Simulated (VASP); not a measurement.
# C63N (a cell with a defect) in VASP: single point with HSE06

Aim: the single point of C63N (a cell with a defect) with HSE06.

All numbers are computed with VASP 6.6.1; they aren't measurements. Logs are shortened: lines on timing, memory, paths and dates and some standing lists are left out, and cuts for length are marked.

## (1) The cell of the first run

The cell holds a defect, 64 atoms: a = 7.143 Å, b = 7.143 Å, c = 7.143 Å, α = 90.00°, β = 90.00°, γ = 90.00°.

## (2) Single point, HSE06

Contents of POSCAR:

```
C63N
1.0
    7.1431635100      0.0000000000      0.0000000000
    0.0000000000      7.1431635100      0.0000000000
    0.0000000000      0.0000000000      7.1431635100
C N
63 1
Direct
    0.0000000000      0.0000000000      0.2500000000
    0.0000000000      0.2500000000      0.0000000000
    0.2500000000      0.0000000000      0.0000000000
    0.2500000000      0.2500000000      0.2500000000
    0.1250000000      0.1250000000      0.3750000000
    0.1250000000      0.3750000000      0.1250000000
    0.3750000000      0.1250000000      0.1250000000
    0.0000000000      0.0000000000      0.7500000000
    0.0000000000      0.2500000000      0.5000000000
    0.2500000000      0.0000000000      0.5000000000
    0.2500000000      0.2500000000      0.7500000000
    0.1250000000      0.1250000000      0.8750000000
    0.1250000000      0.3750000000      0.6250000000
    0.3750000000      0.1250000000      0.6250000000
    0.3750000000      0.3750000000      0.8750000000
    0.0000000000      0.5000000000      0.2500000000
    0.0000000000      0.7500000000      0.0000000000
    0.2500000000      0.5000000000      0.0000000000
    0.2500000000      0.7500000000      0.2500000000
    0.1250000000      0.6250000000      0.3750000000
    0.1250000000      0.8750000000      0.1250000000
    0.3750000000      0.6250000000      0.1250000000
    0.3750000000      0.8750000000      0.3750000000
    0.0000000000      0.5000000000      0.7500000000
    0.0000000000      0.7500000000      0.5000000000
    0.2500000000      0.5000000000      0.5000000000
    0.2500000000      0.7500000000      0.7500000000
    0.1250000000      0.6250000000      0.8750000000
    0.1250000000      0.8750000000      0.6250000000
    0.3750000000      0.6250000000      0.6250000000
    0.3750000000      0.8750000000      0.8750000000
    0.5000000000      0.0000000000      0.2500000000
    0.5000000000      0.2500000000      0.0000000000
    0.7500000000      0.0000000000      0.0000000000
    0.7500000000      0.2500000000      0.2500000000
    0.6250000000      0.1250000000      0.3750000000
    0.6250000000      0.3750000000      0.1250000000
    0.8750000000      0.1250000000      0.1250000000
    0.8750000000      0.3750000000      0.3750000000
    0.5000000000      0.0000000000      0.7500000000
    0.5000000000      0.2500000000      0.5000000000
    0.7500000000      0.0000000000      0.5000000000
    0.7500000000      0.2500000000      0.7500000000
    0.6250000000      0.1250000000      0.8750000000
    0.6250000000      0.3750000000      0.6250000000
    0.8750000000      0.1250000000      0.6250000000
    0.8750000000      0.3750000000      0.8750000000
    0.5000000000      0.5000000000      0.2500000000
    0.5000000000      0.7500000000      0.0000000000
    0.7500000000      0.5000000000      0.0000000000
    0.7500000000      0.7500000000      0.2500000000
    0.6250000000      0.6250000000      0.3750000000
    0.6250000000      0.8750000000      0.1250000000
    0.8750000000      0.6250000000      0.1250000000
    0.8750000000      0.8750000000      0.3750000000
    0.5000000000      0.5000000000      0.7500000000
    0.5000000000      0.7500000000      0.5000000000
    0.7500000000      0.5000000000      0.5000000000
    0.7500000000      0.7500000000      0.7500000000
    0.6250000000      0.6250000000      0.8750000000
    0.6250000000      0.8750000000      0.6250000000
    0.8750000000      0.6250000000      0.6250000000
    0.8750000000      0.8750000000      0.8750000000
    0.3992469600      0.3992469600      0.3992469600
```

Contents of INCAR.step1:

```
SYSTEM = C63N
PREC = Accurate
ENCUT = 520
EDIFF = 1E-5
ISMEAR = -1
SIGMA = 0.01
LREAL = Auto
LASPH = .TRUE.
NELM = 60
ALGO = Normal
ISIF = 2
LWAVE = .TRUE.
LCHARG = .FALSE.
NBANDS = 166
GGA = PE
NELECT = 256.0
LUSENCCL = .FALSE.
```

Contents of INCAR.step2:

```
SYSTEM = C63N
PREC = Accurate
ENCUT = 520
EDIFF = 1E-6
ISMEAR = -1
SIGMA = 0.01
LREAL = Auto
LASPH = .TRUE.
NELM = 60
ALGO = Normal
ISIF = 2
LWAVE = .FALSE.
LCHARG = .FALSE.
GGA = PE
LHFCALC = .TRUE.
HFSCREEN = 0.2079
PRECFOCK = Fast
NBANDS = 166
ISTART = 1
NELECT = 256.0
LUSENCCL = .FALSE.
```

Contents of KPOINTS:

```
regular mesh
0
G
  1 1 1
  0 0 0
```

Potentials or basis: VASP PAW PBE potentials, release 64 (C, N).

Launch:

```console
> cat potpaw_PBE.64/C/POTCAR potpaw_PBE.64/N/POTCAR > POTCAR
> cp INCAR.step1 INCAR
> mpirun -np 1 vasp_gam > vasp.out
> cp INCAR.step2 INCAR
> mpirun -np 1 vasp_gam > vasp.out
```

OUTCAR:

```text
SYSTEM = C63N
   PREC = Accurate
   ENCUT = 520
   EDIFF = 1E-6
   ISMEAR = -1
   LREAL = Auto
   LASPH = .TRUE.
   NELM = 60
   ISIF = 2
   GGA = PE
   LHFCALC = .TRUE.
   HFSCREEN = 0.2079
   PRECFOCK = Fast
   ISTART = 1
   NELECT = 256.0

 ion  position               nearest neighbor table
   1  0.000  0.000  0.250-   5 1.55  21 1.55  38 1.55  55 1.55
   2  0.000  0.250  0.000-   6 1.55  12 1.55  38 1.55  47 1.55
   3  0.250  0.000  0.000-   7 1.55  12 1.55  21 1.55  31 1.55
   4  0.250  0.250  0.250-   5 1.55   6 1.55   7 1.55  64 1.85
   5  0.125  0.125  0.375-   1 1.55   4 1.55   9 1.55  10 1.55
   6  0.125  0.375  0.125-   2 1.55   4 1.55  16 1.55  18 1.55
[... 56 lines left out ...]
  63  0.875  0.875  0.875-   8 1.55  17 1.55  34 1.55  59 1.55
  64  0.399  0.399  0.399-  26 1.47  41 1.47  48 1.47   4 1.85

  LATTYP: Found a simple cubic cell.
 ALAT       =     7.1431635100

  Lattice vectors:

 A1 = (   7.1431635100,   0.0000000000,   0.0000000000)
 A2 = (   0.0000000000,   7.1431635100,   0.0000000000)
 A3 = (   0.0000000000,   0.0000000000,   7.1431635100)

Analysis of symmetry for initial positions (statically):
=====================================================================
 Subroutine PRICEL returns:
 Original cell was already a primitive cell.

 Routine SETGRP: Setting up the symmetry group for a
 simple cubic supercell.

 Subroutine GETGRP returns: Found  6 space group operations
 (whereof  6 operations were pure point group operations)
 out of a pool of 48 trial point group operations.

The static configuration has the point symmetry C_3v.

Analysis of symmetry for dynamics (positions and initial velocities):
=====================================================================
 Subroutine PRICEL returns:
 Original cell was already a primitive cell.

 Routine SETGRP: Setting up the symmetry group for a
 simple cubic supercell.

 Subroutine GETGRP returns: Found  6 space group operations
 (whereof  6 operations were pure point group operations)
 out of a pool of 48 trial point group operations.

The dynamic configuration has the point symmetry C_3v.

 Subroutine INISYM returns: Found  6 space group operations
 (whereof  6 operations are pure point group operations),
 and found     1 'primitive' translations

----------------------------------------------------------------------------------------

                                     Primitive cell

  volume of cell :     364.4784

  direct lattice vectors                    reciprocal lattice vectors
     7.143163510  0.000000000  0.000000000     0.139993995  0.000000000  0.000000000
     0.000000000  7.143163510  0.000000000     0.000000000  0.139993995  0.000000000
     0.000000000  0.000000000  7.143163510     0.000000000  0.000000000  0.139993995

  length of vectors
     7.143163510  7.143163510  7.143163510     0.139993995  0.139993995  0.139993995

  position of ions in fractional coordinates (direct lattice)
     0.000000000  0.000000000  0.250000000
     0.000000000  0.250000000  0.000000000
     0.250000000  0.000000000  0.000000000
     0.250000000  0.250000000  0.250000000
     0.125000000  0.125000000  0.375000000
     0.125000000  0.375000000  0.125000000
[... 56 lines left out ...]
     0.875000000  0.875000000  0.875000000
     0.399246960  0.399246960  0.399246960

  ion indices of the primitive-cell ions
   primitive index   ion index
                 1           1
                 2           2
                 3           3
                 4           4
                 5           5
                 6           6
[... 56 lines left out ...]
                63          63
                64          64

----------------------------------------------------------------------------------------

 KPOINTS: regular mesh

Automatic generation of k-mesh.
 Grid dimensions read from file:
 generate k-points for:    1    1    1

 Generating k-lattice:

  Cartesian coordinates                     Fractional coordinates (reciprocal lattice)
     0.139993995  0.000000000  0.000000000     1.000000000  0.000000000  0.000000000
     0.000000000  0.139993995  0.000000000     0.000000000  1.000000000  0.000000000
     0.000000000  0.000000000  0.139993995     0.000000000  0.000000000  1.000000000

  Length of vectors
     0.139993995  0.139993995  0.139993995

  Shift w.r.t. Gamma in fractional coordinates (k-lattice)
     0.000000000  0.000000000  0.000000000

 Subroutine IBZKPT returns following result:
 ===========================================

 Found      1 irreducible k-points:

 Following reciprocal coordinates:
            Coordinates               Weight
  0.000000  0.000000  0.000000      1.000000
   k-points           NKPTS =      1   k-points in BZ     NKDIM =      1   number of bands    NBANDS=    166
   number of dos      NEDOS =    301   number of ions     NIONS =     64
   total plane-waves  NPLWV = 157464
   dimension x,y,z NGX =    54 NGY =   54 NGZ =   54
   dimension x,y,z NGXF=   108 NGYF=  108 NGZF=  108
   ions per type =              63   1
   NGX,Y,Z   is equivalent  to a cutoff of  12.57, 12.57, 12.57 a.u.
   NGXF,Y,Z  is equivalent  to a cutoff of  25.14, 25.14, 25.14 a.u.
 SYSTEM =  C63N
   PREC   = accura    normal or accurate (medium, high low for compatibility)
   ISTART =      1    job   : 0-new  1-cont  2-samecut
   ICHARG =      0    charge: 1-file 2-atom 10-const
   ISPIN  =      1    spin polarized calculation?
   LNONCOLLINEAR =      F non collinear calculations
   LSORBIT =      F    spin-orbit coupling
   LASPH  =      T    aspherical Exc in radial PAW
   ENCUT  =  520.0 eV  38.22 Ry    6.18 a.u.  13.28 13.28 13.28*2*pi/ulx,y,z
   NELM   =     60;   NELMIN=  2; NELMDL=  0     # of ELM steps
   EDIFF  = 0.1E-05   stopping-criterion for ELM
   LREAL  =      T    real-space projection
   EDIFFG = 0.1E-04   stopping-criterion for IOM
   NSW    =      0    number of steps for IOM
   IBRION =     -1    ionic relax: 0-MD 1-quasi-New 2-CG
   NFREE  =      0    steps in history (QN), initial steepest desc. (CG)
   ISIF   =      2    stress and relaxation
   ISYM   =      3    0-nonsym 1-usesym 2-fastsym
   POTIM  = 0.5000    time-step for ionic-motion
   TEBEG  =    0.0;   TEEND  =   0.0 temperature during run
   PSTRESS=    0.0 pullay stress
   NELECT =     256.0000    total number of electrons
   NUPDOWN=      -1.0000    fix difference up-down
   EMIN   =  10.00;   EMAX   =-10.00  energy-range for DOS
   EFERMI =   0.00;   METHOD = LEGACY
   ISMEAR =    -1;   SIGMA  =   0.01  broadening in eV -4-tet -1-fermi 0-gaus
   EFERMI_NEDOS =   21; number of points for ismear=-14 and -15
   IALGO  =     38    algorithm
   IMIX   =      1    mixing-type and parameters
     AMIX     =   0.40;   BMIX     =  1.00
     AMIX_MAG =   1.60;   BMIX_MAG =  1.00
  volume/ion in A,a.u.               =       5.69        38.43
  Fermi-wavevector in a.u.,A,eV,Ry     =   1.455228  2.749981 28.812882  2.117687
  Thomas-Fermi vector in A             =   2.572287
   LORBIT       =      0    0 simple, 1 ext, 2 COOP (PROOUT), +10 PAW based schemes
   GGA     = PE    functional components
   LHFCALC =     T    Hartree Fock is set to
   PRECFOCK=fast      Normal, Fast or Accurate (Low or Medium for compatibility)
   ENCUT4O =  -1.0   cutoff for four orbital integrals eV
   NKREDX  =     1    reduce k-point grid by
   NKREDY  =     1    reduce k-point grid by
   NKREDZ  =     1    reduce k-point grid by
   AEXX    =    0.2500 exact exchange contribution
   HFSCREEN=    0.2079 screening length (either q_TF or 0.3 A-1)
   HFSCREENC=   0.2079 screening length for correlation (either q_TF or 0.3 A-1)
   ENCUTFOCK=  -1.0 apply spherical cutoff to Coloumb kernel
   IVDW    =     0    specifies the selected vdW correction
   LEPSILON=     F    determine dielectric tensor
   LRPA    =     F    only Hartree local field effects (RPA)
 non-spin polarized calculation
  energy-cutoff  :      520.00
  volume of cell :      364.48
 maximum number of plane-waves:      4898
 NGX is ok and might be reduce to    54
  NGX = 28; NGY = 28; NGZ = 28

 number of electron     255.9999983 magnetization

 Free energy of the ion-electron system (eV)
  ---------------------------------------------------
  ext. energy  EPLUGINS =         0.00000000
  ---------------------------------------------------
  free energy    TOTEN  =      -676.59732020 eV

  energy without entropy =     -676.59732020  energy(sigma->0) =     -676.59732020

 E-fermi :   9.3726     XC(G=0): -10.7840

 val. band max:        9.0884426579   @ k =   0.0000   0.0000   0.0000
 cond. band min:      12.3511366290   @ k =   0.0000   0.0000   0.0000
 fundamental gap:      3.2626939711
 Fermi energy:         9.3725665247

 k-point     1 :       0.0000    0.0000    0.0000
  band No.  band energies     occupation
      1     -15.2142      2.00000
      2     -13.5767      2.00000
      3     -11.9532      2.00000
      4     -11.9532      2.00000
      5     -11.8958      2.00000
      6     -11.8406      2.00000
[... 132 lines left out ...]
    139      15.1152      0.00000
    140      15.1152      0.00000
 [bands above 140 left out]

------------------------ aborting loop because EDIFF is reached ----------------------------------------

  FORCE on cell =-STRESS in cart. coord.  units (eV):
  Direction    XX          YY          ZZ          XY          YZ          ZX
  --------------------------------------------------------------------------------------
  -------------------------------------------------------------------------------------
  Total      -30.8303537    -30.8303537    -30.8303537      0.5424740      0.5424740      0.5424740
  in kB     -135.5243445   -135.5243445   -135.5243445      2.3846119      2.3846119      2.3846119
  external PRESSURE =    -135.5243445 kB  Pullay stress =       0.0000000 kB

 VOLUME and BASIS-vectors are now :
 -----------------------------------------------------------------------------
  energy-cutoff  :      520.00
  volume of cell :      364.48
      direct lattice vectors                 reciprocal lattice vectors
     7.143163510  0.000000000  0.000000000     0.139993995  0.000000000  0.000000000
     0.000000000  7.143163510  0.000000000     0.000000000  0.139993995  0.000000000
     0.000000000  0.000000000  7.143163510     0.000000000  0.000000000  0.139993995

 POSITION                                       TOTAL-FORCE (eV/Angst)
 -----------------------------------------------------------------------------------
      0.00000      0.00000      1.78579         0.056961      0.056961     -0.427686
      0.00000      1.78579      0.00000         0.056961     -0.427686      0.056961
      1.78579      0.00000      0.00000        -0.427686      0.056961      0.056961
      1.78579      1.78579      1.78579        -0.492249     -0.492249     -0.492249
      0.89290      0.89290      2.67869         0.560560      0.560560      0.738680
      0.89290      2.67869      0.89290         0.560560      0.738680      0.560560
[... 56 lines left out ...]
      6.25027      6.25027      6.25027         0.015591      0.015591      0.015591
      2.85189      2.85189      2.85189        -5.429497     -5.429497     -5.429497
 -----------------------------------------------------------------------------------
    total drift:                               -0.007604     -0.007608     -0.007620

  FREE ENERGIE OF THE ION-ELECTRON SYSTEM (eV)
  ---------------------------------------------------
  free  energy   TOTEN  =      -676.5973202038 eV

  energy  without entropy=     -676.5973202038  energy(sigma->0) =     -676.59732020
```

Run time: 3.7 min. Hardware: 1 × NVIDIA H100 80GB with 1 thread of AMD EPYC 7R13 (Zen 3), shared host; peak memory 1.3 GiB.

Results:

```yaml
Free_energy: -676.5973 eV
Largest_force: 9.404 eV/Å
```

Forces on the atoms (eV/Å):
```
C    0.057  0.057 -0.428
C    0.057 -0.428  0.057
C   -0.428  0.057  0.057
C   -0.492 -0.492 -0.492
C    0.561  0.561  0.739
C    0.561  0.739  0.561
C    0.739  0.561  0.561
C   -0.037 -0.037 -0.013
C   -0.122  0.002 -0.023
C    0.002 -0.122 -0.023
C    0.039  0.039  0.128
C   -0.022 -0.022 -0.049
C    0.281 -0.696 -0.326
C   -0.696  0.281 -0.326
C    0.022  0.022  0.028
C   -0.122 -0.023  0.002
C   -0.037 -0.013 -0.037
C    0.002 -0.023 -0.122
C    0.039  0.128  0.039
C    0.281 -0.326 -0.696
C   -0.022 -0.049 -0.022
C   -0.696 -0.326  0.281
C    0.022  0.028  0.022
C    0.069  0.297 -0.097
C    0.069 -0.097  0.297
C    0.716  1.837  1.837
C   -0.040  0.070  0.070
C   -0.012  0.026  0.027
C   -0.012  0.027  0.026
C   -0.366  0.702  0.702
C   -0.039  0.061  0.061
C   -0.023 -0.122  0.002
C   -0.023  0.002 -0.122
C   -0.013 -0.037 -0.037
C    0.128  0.039  0.039
C   -0.326  0.281 -0.696
C   -0.326 -0.696  0.281
C   -0.049 -0.022 -0.022
C    0.028  0.022  0.022
C    0.297  0.069 -0.097
C    1.837  0.716  1.837
C   -0.097  0.069  0.297
C    0.070 -0.040  0.070
C    0.026 -0.012  0.027
C    0.702 -0.366  0.702
C    0.027 -0.012  0.026
C    0.061 -0.039  0.061
C    1.837  1.837  0.716
C    0.297 -0.097  0.069
C   -0.097  0.297  0.069
C    0.070  0.070 -0.040
C    0.702  0.702 -0.366
C    0.026  0.027 -0.012
C    0.027  0.026 -0.012
C    0.061  0.061 -0.039
C   -0.101 -0.101  0.015
C   -0.101  0.015 -0.101
C    0.015 -0.101 -0.101
C    0.038  0.038  0.038
C    0.022  0.022 -0.094
C    0.022 -0.094  0.022
C   -0.094  0.022  0.022
C    0.016  0.016  0.016
N   -5.429 -5.429 -5.429
```

Levels at points of the mesh, in eV from the Fermi level:
| k point | band 124 | band 125 | band 126 | band 127 | band 128 | band 129 | band 130 | band 131 | band 132 | band 133 |
| --- | --- | --- | --- | --- | --- | --- | --- | --- | --- | --- |
| (0.00, 0.00, 0.00) | -3.30 | -3.26 | -0.46 | -0.46 | -0.28 | 2.98 | 4.76 | 5.25 | 5.25 | 5.52 |

Caveat: the k points lie up to 0.88 Å⁻¹ apart, too coarse for converged energies, forces and pressures; the cell carries a net charge on a neutralising background, which shifts energy and pressure; the cell is charged against a uniform background, so pressure and absolute levels hang on convention; the PAW data sets were made with another functional, which shifts forces and pressure a little.
